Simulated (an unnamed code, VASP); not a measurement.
# Cross-check of NiHO2 (NiHO2 monolayer) between VASP and the unnamed code

One calculation is typed for both programs; each brings its own data sets. How far apart do they land? The cell is taken from a series of runs on this material, whose earlier steps may have relaxed, scaled, displaced or heated it; both programs get it as it stands.

Main program and level: unnamed code; plane waves, with VASP 6.6.1 beside it; PBEsol, DFT+U.

**1. The starting structure**

The cell holds 12 atoms: 3 Ni, 6 O and 3 H. Its edges and angles: a = 5.159 Å, b = 8.936 Å, c = 17.990 Å, α = 90.0°, β = 90.0°, γ = 30.0°. It derives from NiHO2. One layer cut from the bulk crystal, unrelaxed. Vacuum lies along c.

**2. The unnamed code: single point, PBEsol, DFT+U, pair 1**

The unnamed code runs on its default PAW (the set named soft_2) files.

A single point takes one fixed geometry, so differences don't come from the geometry; what else differs is listed under the comparison.

input.yaml

```yaml
crystal:
  lattice:
    - [-5.0e-07, 5.159015761, 0.0]
    - [-4.467839457, 7.738523208, 0.0]
    - [0.0, 0.0, 17.990392]
  atoms:
    - { symbol: Ni, position: [0.666667, 0.666666333, 0.472014], spin: 2.0 }
    - { symbol: Ni, position: [0.666667, 0.999999667, 0.472014], spin: 2.0 }
    - { symbol: Ni, position: [0.666667, 0.333333, 0.472014], spin: -2.0 }
    - { symbol: O, position: [3.33e-07, 0.333333, 0.416889] }
    - { symbol: O, position: [3.33e-07, 0.666666334, 0.416889] }
    - { symbol: O, position: [3.33e-07, 0.999999667, 0.416889] }
    - { symbol: O, position: [0.333333667, 0.999999666, 0.528454] }
    - { symbol: O, position: [0.333333667, 0.333333, 0.528454] }
    - { symbol: O, position: [0.333333667, 0.666666333, 0.528454] }
    - { symbol: H, position: [0.333333667, 0.999999666, 0.583111] }
    - { symbol: H, position: [0.333333667, 0.333333, 0.583111] }
    - { symbol: H, position: [0.333333667, 0.666666333, 0.583111] }
magnetization:
  spin_polarized: true
kpoints:
  mp_grid: { grid: [15, 15, 1] }
hamiltonian:
  xc: pbesol
  hubbard:
    sites:
      - { species: Ni, l: d, u_eff: 5.4 }
      - { site: 0, l: d, u_eff: 5.4, starting_ns: [{ spin: up, occupation_matrix: ni1_major }, { spin: down, occupation_matrix: ni1_minor }] }
      - { site: 1, l: d, u_eff: 5.4, starting_ns: [{ spin: up, occupation_matrix: ni1_major }, { spin: down, occupation_matrix: ni1_minor }] }
      - { site: 2, l: d, u_eff: 5.4, starting_ns: [{ spin: up, occupation_matrix: ni1_minor }, { spin: down, occupation_matrix: ni1_major }] }
    projectors: ortho-atomic
    occupation_matrices:
      ni1_major:
        matrix:
          - [0.995, 0.0, 0.0, 0.0, 0.0]
          - [0.0, 0.947, 0.0, 0.0, 0.036]
          - [0.0, 0.0, 0.947, 0.036, 0.0]
          - [0.0, 0.0, 0.036, 0.963, 0.0]
          - [0.0, 0.036, 0.0, 0.0, 0.963]
      ni1_minor:
        matrix:
          - [0.996, 0.0, 0.0, 0.0, 0.0]
          - [0.0, 0.522, 0.0, 0.0, 0.361]
          - [0.0, 0.0, 0.522, 0.361, 0.0]
          - [0.0, 0.0, 0.361, 0.721, 0.0]
          - [0.0, 0.361, 0.0, 0.0, 0.721]
scf:
  occupations: { method: fermi_dirac, width: 0.05 }
output:
  eigenvalues: true
```

Started as:

```sh
$ dft run input.yaml --threads 4 --pin off --max-ram 8192MiB --backend cpu --events-out ev --progress --plain --runs-dir out
```

Numbers of over 12 decimals in the logs are rounded to 6 here.

The program printed:

```text
Engine: dft, aarch64-unknown-linux-gnu
Pseudopotentials: kind: paw
Pseudopotential: Ni, paw, valence charge 18, recommended cutoff 420 eV (normal), Ni.paw
Pseudopotential: O, paw, valence charge 6, recommended cutoff 420 eV (normal), O.paw
Pseudopotential: H, paw, valence charge 1, recommended cutoff 420 eV (normal), H.paw
Functional definition: PBEsol
  exchange = pbesol_x
  correlation = pbesol_c
Crystal: 12 atoms, lattice volume = 414.672 Å³
Basis set: ecut = 420 eV, 8143 PW (Γ)
Bands: 62, of which v1, the nominal top of the filled ones, is band 47 counted from 1 (46 counted from 0)
Symmetry: 6 space group operations
Space group: P31m (ITA 157), of the structure as read, at distance tolerance 7.5e-5 Å
Magnetic group: BNS 157.53 (UNI 1283), of the structure as read, at distance tolerance 7.5e-5 Å
k-points: 27 of 225 (time reversal used)
Non-local potential: Ni, projectors of the file, l = 0: 3, l = 1: 2, l = 2: 3, l = 3: 1
Non-local potential: O, projectors of the file, l = 0: 2, l = 1: 2, l = 2: 1
Non-local potential: H, projectors of the file, l = 0: 2, l = 1: 1
PAW form: soft (Blöchl's): semilocal exchange-correlation on the pseudo side does not see the compensation charge
PAW frozen core: Ni, regenerated for the run's functional, and the local potential with it (the file was generated under x = pbe(κ = 0.804, μ = 0.219515), c = pbe(β = 0.066725))
PAW frozen core: O, regenerated for the run's functional, and the local potential with it (the file was generated under x = pbe(κ = 0.804, μ = 0.219515), c = pbe(β = 0.066725))
PAW one-centre angular grid: Ni, 590 points (default); XC on 64 Gauss nodes
PAW one-centre angular grid: O, 110 points (default); XC on 64 Gauss nodes
PAW one-centre angular grid: H, 110 points (default); XC on 64 Gauss nodes
Initial density: superposition of atomic densities (neutral atoms: chi_scale 0, normalization atom)
Starting moments: Σ|m| = 6 μB on 3 of 12 sites
Initial wavefunctions: pseudopotential atomic-orbital guess
Functional: x = pbesol(κ = 0.804, μ = 0.123457), c = pbesol(β = 0.046)
SCF iter   1: F=—  HF=-20817.382943 eV  |F-HF|=—  |Δ(HF+E_count)|=         —  Δρ=4.56e-2 (↑4.14e-2 ↓4.56e-2)  dr2=2.33e1  dr2_m=1.69e0  M=1.395 μB ∫|m|=4.753 μB  β_m=0.30  ethr=3.10e-3  ⟨swp⟩=7.0  Hψ=14362  notcnv=0  defer=72
preconditioner: auto → none  [metal: Δε(μ)=0.004 eV  Ē_g=13.957 eV  σ=0.050 eV  W_gap=0.02  n_scr=66 (ndim 8)  ℏωp=15.1 eV  f_vac=0.697  D(μ)=14.29/eV (n_scr^D=98)  sad-step TF]
SCF iter   2: F=—  HF=-20814.714684 eV  |F-HF|=—  |Δ(HF+E_count)|=    2.67e0  Δρ=2.89e-2 (↑2.44e-2 ↓2.89e-2)  dr2=7.47e0  dr2_m=1.06e0  M=0.878 μB ∫|m|=4.657 μB  β_m=0.30  ethr=3.10e-3  ⟨swp⟩=2.8  Hψ=6246  notcnv=0  defer=493
SCF iter   3: F=—  HF=-20813.063076 eV  |F-HF|=—  |Δ(HF+E_count)|=    1.65e0  Δρ=2.37e-2 (↑1.47e-2 ↓2.37e-2)  dr2=2.32e0  dr2_m=5.75e-1  M=1.972 μB ∫|m|=4.932 μB  β_m=0.30  ethr=3.10e-3  ⟨swp⟩=4.4  Hψ=7645  notcnv=0  defer=460
SCF iter   4: F=—  HF=-20813.204738 eV  |F-HF|=—  |Δ(HF+E_count)|=   1.42e-1  Δρ=2.69e-2 (↑2.69e-2 ↓2.13e-2)  dr2=4.07e0  dr2_m=9.81e-1  M=-0.382 μB ∫|m|=5.352 μB  β_m=0.30  ethr=2.49e-3  ⟨swp⟩=2.8  Hψ=5606  notcnv=0  defer=453
SCF iter   5: F=—  HF=-20812.905197 eV  |F-HF|=—  |Δ(HF+E_count)|=   3.00e-1  Δρ=9.24e-3 (↑8.02e-3 ↓9.24e-3)  dr2=2.71e-1  dr2_m=1.23e-1  M=0.815 μB ∫|m|=4.911 μB  β_m=1.00  ethr=2.49e-3  ⟨swp⟩=2.0  Hψ=4543  notcnv=0  defer=465
SCF iter   6: F=—  HF=-20812.912420 eV  |F-HF|=—  |Δ(HF+E_count)|=   7.22e-3  Δρ=5.12e-3 (↑5.12e-3 ↓4.27e-3)  dr2=2.00e-1  dr2_m=2.71e-2  M=1.158 μB ∫|m|=4.961 μB  β_m=0.30  ethr=2.91e-4  ⟨swp⟩=2.7  Hψ=5802  notcnv=0  defer=462
SCF iter   7: F=—  HF=-20812.924776 eV  |F-HF|=—  |Δ(HF+E_count)|=   1.24e-2  Δρ=2.07e-3 (↑2.07e-3 ↓1.32e-3)  dr2=3.98e-2  dr2_m=4.19e-3  M=0.882 μB ∫|m|=5.032 μB  β_m=1.00  ethr=2.16e-4  ⟨swp⟩=2.1  Hψ=3786  notcnv=0  defer=462
SCF iter   8: F=—  HF=-20812.934897 eV  |F-HF|=—  |Δ(HF+E_count)|=   1.01e-2  Δρ=1.70e-3 (↑1.27e-3 ↓1.70e-3)  dr2=1.04e-2  dr2_m=5.17e-3  M=0.736 μB ∫|m|=5.082 μB  β_m=0.30  ethr=4.28e-5  ⟨swp⟩=1.7  Hψ=3451  notcnv=0  defer=452
SCF iter   9: F=—  HF=-20812.943159 eV  |F-HF|=—  |Δ(HF+E_count)|=   8.26e-3  Δρ=1.49e-3 (↑1.13e-3 ↓1.49e-3)  dr2=4.24e-3  dr2_m=4.98e-3  M=0.704 μB ∫|m|=5.100 μB  β_m=0.30  ethr=1.12e-5  ⟨swp⟩=1.8  Hψ=3583  notcnv=0  defer=452
SCF iter  10: F=—  HF=-20812.947786 eV  |F-HF|=—  |Δ(HF+E_count)|=   4.63e-3  Δρ=8.70e-4 (↑8.70e-4 ↓8.35e-4)  dr2=7.53e-4  dr2_m=2.59e-3  M=0.718 μB ∫|m|=5.109 μB  β_m=0.30  ethr=4.56e-6  ⟨swp⟩=2.5  Hψ=4640  notcnv=0  defer=452
[...]
SCF iter  30: F=—  HF=-20813.003628 eV  |F-HF|=—  |Δ(HF+E_count)|=   5.29e-5  Δρ=1.49e-4 (↑9.93e-5 ↓1.49e-4)  dr2=2.92e-5  dr2_m=4.65e-5  M=-0.964 μB ∫|m|=6.283 μB  β_m=0.76  ethr=4.93e-8  ⟨swp⟩=2.0  Hψ=5031  notcnv=0  defer=452
SCF iter  31: F=—  HF=-20813.003654 eV  |F-HF|=—  |Δ(HF+E_count)|=   2.63e-5  Δρ=6.11e-5 (↑6.11e-5 ↓5.25e-5)  dr2=2.97e-5  dr2_m=6.36e-6  M=-0.963 μB ∫|m|=6.283 μB  β_m=0.68  ethr=3.14e-8  ⟨swp⟩=2.0  Hψ=4818  notcnv=0  defer=452
SCF iter  32: F=—  HF=-20813.003655 eV  |F-HF|=—  |Δ(HF+E_count)|=   1.72e-7  Δρ=2.79e-5 (↑2.79e-5 ↓2.50e-5)  dr2=7.81e-6  dr2_m=9.28e-7  M=-0.962 μB ∫|m|=6.283 μB  β_m=0.67  ethr=3.14e-8  ⟨swp⟩=2.0  Hψ=4450  notcnv=0  defer=452
SCF iter  33: F=—  HF=-20813.003656 eV  |F-HF|=—  |Δ(HF+E_count)|=   1.29e-6  Δρ=2.86e-5 (↑2.67e-5 ↓2.86e-5)  dr2=8.67e-6  dr2_m=7.42e-7  M=-0.962 μB ∫|m|=6.283 μB  β_m=0.56  ethr=8.40e-9  ⟨swp⟩=2.1  Hψ=4781  notcnv=0  defer=452
SCF iter  34: F=—  HF=-20813.003655 eV  |F-HF|=—  |Δ(HF+E_count)|=   5.09e-7  Δρ=1.84e-5 (↑1.84e-5 ↓1.02e-5)  dr2=2.26e-6  dr2_m=3.23e-7  M=-0.962 μB ∫|m|=6.283 μB  β_m=0.59  ethr=8.40e-9  ⟨swp⟩=2.0  Hψ=4315  notcnv=0  defer=452
SCF iter  35: F=—  HF=-20813.003656 eV  |F-HF|=—  |Δ(HF+E_count)|=   8.94e-7  Δρ=1.48e-5 (↑1.37e-5 ↓1.48e-5)  dr2=3.60e-6  dr2_m=9.95e-8  M=-0.962 μB ∫|m|=6.283 μB  β_m=0.50  ethr=2.43e-9  ⟨swp⟩=2.0  Hψ=4399  notcnv=0  defer=452
SCF iter  36: F=—  HF=-20813.003656 eV  |F-HF|=—  |Δ(HF+E_count)|=   1.73e-8  Δρ=9.96e-6 (↑9.29e-6 ↓9.96e-6)  dr2=1.02e-6  dr2_m=7.43e-8  M=-0.962 μB ∫|m|=6.282 μB  β_m=0.51  ethr=2.43e-9  ⟨swp⟩=2.0  Hψ=3430  notcnv=0  defer=452
SCF iter  37: F=—  HF=-20813.003657 eV  |F-HF|=—  |Δ(HF+E_count)|=   4.37e-7  Δρ=1.03e-5 (↑1.03e-5 ↓4.85e-6)  dr2=5.23e-7  dr2_m=8.89e-8  M=-0.962 μB ∫|m|=6.282 μB  β_m=0.49  ethr=1.10e-9  ⟨swp⟩=2.0  Hψ=5112  notcnv=0  defer=452
SCF iter  38: F=—  HF=-20813.003657 eV  |F-HF|=—  |Δ(HF+E_count)|=   7.53e-8  Δρ=5.59e-6 (↑5.59e-6 ↓2.31e-6)  dr2=1.52e-7  dr2_m=3.28e-8  M=-0.962 μB ∫|m|=6.282 μB  β_m=0.61  ethr=5.62e-10  ⟨swp⟩=2.2  Hψ=3989  notcnv=0  defer=452
SCF iter  39: F=-20813.003657 eV  HF=-20813.003657 eV  |F-HF|=4.50e-8  |Δ(HF+E_count)|=   7.25e-8  Δρ=3.11e-6 (↑3.11e-6 ↓1.94e-6)  dr2=5.70e-8  dr2_m=9.98e-9  M=-0.962 μB ∫|m|=6.282 μB  ethr=1.08e-10  ⟨swp⟩=17.0  Hψ=14109  notcnv=0
SCF 1 converged in 39 iterations: F = -20813.003657 eV  dr2 = 5.70e-8
  greatest PAW one-centre occupation: 1.002 electrons in one spin orbital (limit 2), on the Ni atom at site 2 (counted from 0), in its partial waves of l = 1
SCF converged after 39 iterations
Magnetization: -0.9619 μB (46.0190 up, 46.9810 down)
Absolute magnetization: 6.2819 μB (∫|ρ↑−ρ↓|, with the PAW one-centre terms)
Spin contamination: 2.2955 ħ² per cell (⟨S²⟩ above its minimum at these occupations)
Per-site moments (μB) at R_I (Å): [(1.235010, 0.818870), (1.235010, 0.818870), (-1.685903, 0.818870), (-0.517201, 0.818870), (-0.517201, 0.818870), (-0.517201, 0.818870), (-0.00613456, 0.405612), (-0.00613456, 0.405612), (-0.00613456, 0.405612), (0.000100997, 0.405612), (0.000100997, 0.405612), (0.000100997, 0.405612)]
Free energy (F): -20813.003657 eV
Harris-Foulkes:  -20813.003657 eV  (|F-HF|=4.50e-8)
Internal energy: -20812.942911 eV  (E = F + TS)
E sigma→0 (E₀):  -20812.973284 eV
Entropy (-TS):   -0.060746 eV (-5.062 meV/atom)
Fermi energy:    -2.016785 eV
--- Per-component energies (eV) ---
  E_band       = -2400.286177
  E_kinetic    = 1904.135732
  E_local      = -86791.470928  (includes V_loc(G=0)·N_el)
  E_nonlocal   = 2209.441595
  E_hartree    = 41504.113465
  E_xc         = -704.442811
  E_vxc        = -906.541047  (∫ρ·V_xc dr)
  E_hubbard    = 4.581655  (on-site DFT+U / exact-exchange correction)
  E_vhub       = -58.052426  (the Hubbard potential's part of the band-sum identity)
  E_paw        = -5690.972962  (= ΣΔE_a)
  E_vpaw       = -1766.005057  (= ΣTr[D̂ρ^β])
  E_aug_tail   = 0.012692  (compensation charges beyond the density's cutoff)
  E_ewald      = 26750.855058
  E_core_change = 0.803594  (= ΣΔE_core)
  E_smearing   = -0.060746  (= −TS)
  E_closure    = -0.000000  (closes the sum)
  Σ components = -20813.003657   (vs F -20813.003657, Δ=0.00e0)
--- Specified on-site occupations, and those of the state reported ---
  electrons in the specified blocks: 24.8910 specified, 24.8948 found
  site 2 (l=d) ↓: largest change of an orbital's occupation 0.0750; electrons 4.8150 specified, 4.9770 found; spectral distance 0.1062
  site 2 (l=d) ↑: largest change of an orbital's occupation 0.0383; electrons 3.4820 specified, 3.3315 found; spectral distance 0.0690
  site 0 (l=d) ↓: largest change of an orbital's occupation 0.0258; electrons 3.4820 specified, 3.5225 found; spectral distance 0.0271
  site 1 (l=d) ↓: largest change of an orbital's occupation 0.0258; electrons 3.4820 specified, 3.5225 found; spectral distance 0.0271
  site 1 (l=d) ↑: largest change of an orbital's occupation 0.0244; electrons 4.8150 specified, 4.7706 found; spectral distance 0.0335
  site 0 (l=d) ↑: largest change of an orbital's occupation 0.0244; electrons 4.8150 specified, 4.7706 found; spectral distance 0.0335
--- Band table (eV; the first three rows and the last of 54) ---
  k-point 0 ↑: bands = [... 43 lower, -3.3235, -2.8634, -2.0573, -2.0573, -1.4693, -1.4693, -0.2910, 1.7930, ... 11 higher]
  k-point 1 ↑: bands = [... 43 lower, -3.3047, -2.8353, -2.0539, -2.0523, -1.5007, -1.4777, -0.2555, 1.7829, ... 11 higher]
  k-point 2 ↑: bands = [... 43 lower, -3.2452, -2.7758, -2.0464, -2.0352, -1.5877, -1.5030, -0.1518, 1.7588, ... 11 higher]
  k-point 26 ↓: bands = [... 43 lower, -3.7604, -3.4621, -2.3006, -2.3006, 0.0321, 0.3760, 0.3760, 0.6296, ... 11 higher]
Occupation matrices written to <dir>
```

The job ended after 1.7 min (4 threads of Arm Neoverse V1, shared host; peak memory 1.6 GiB).

The column dr2 measures how far the density is from self-consistency, as an energy; F and HF (Harris–Foulkes) agree once it is small.

(Continued in part 2 of 3.)

[Lines on the potential files, build, host, timing and source positions are cut from VASP's logs without a mark.]

[Logs are printed without paths, hosts, clocks, repeated set-up lines and the standing remarks that a program may print on its own settings, such as how far it seeks lower states.]

[Hosts, paths, dates, database ids (printed as entryN), source tags and the programs' standing remarks are cut or masked in the printed files.]

[VASP runs that did not converge can be left out without a line of their own.]
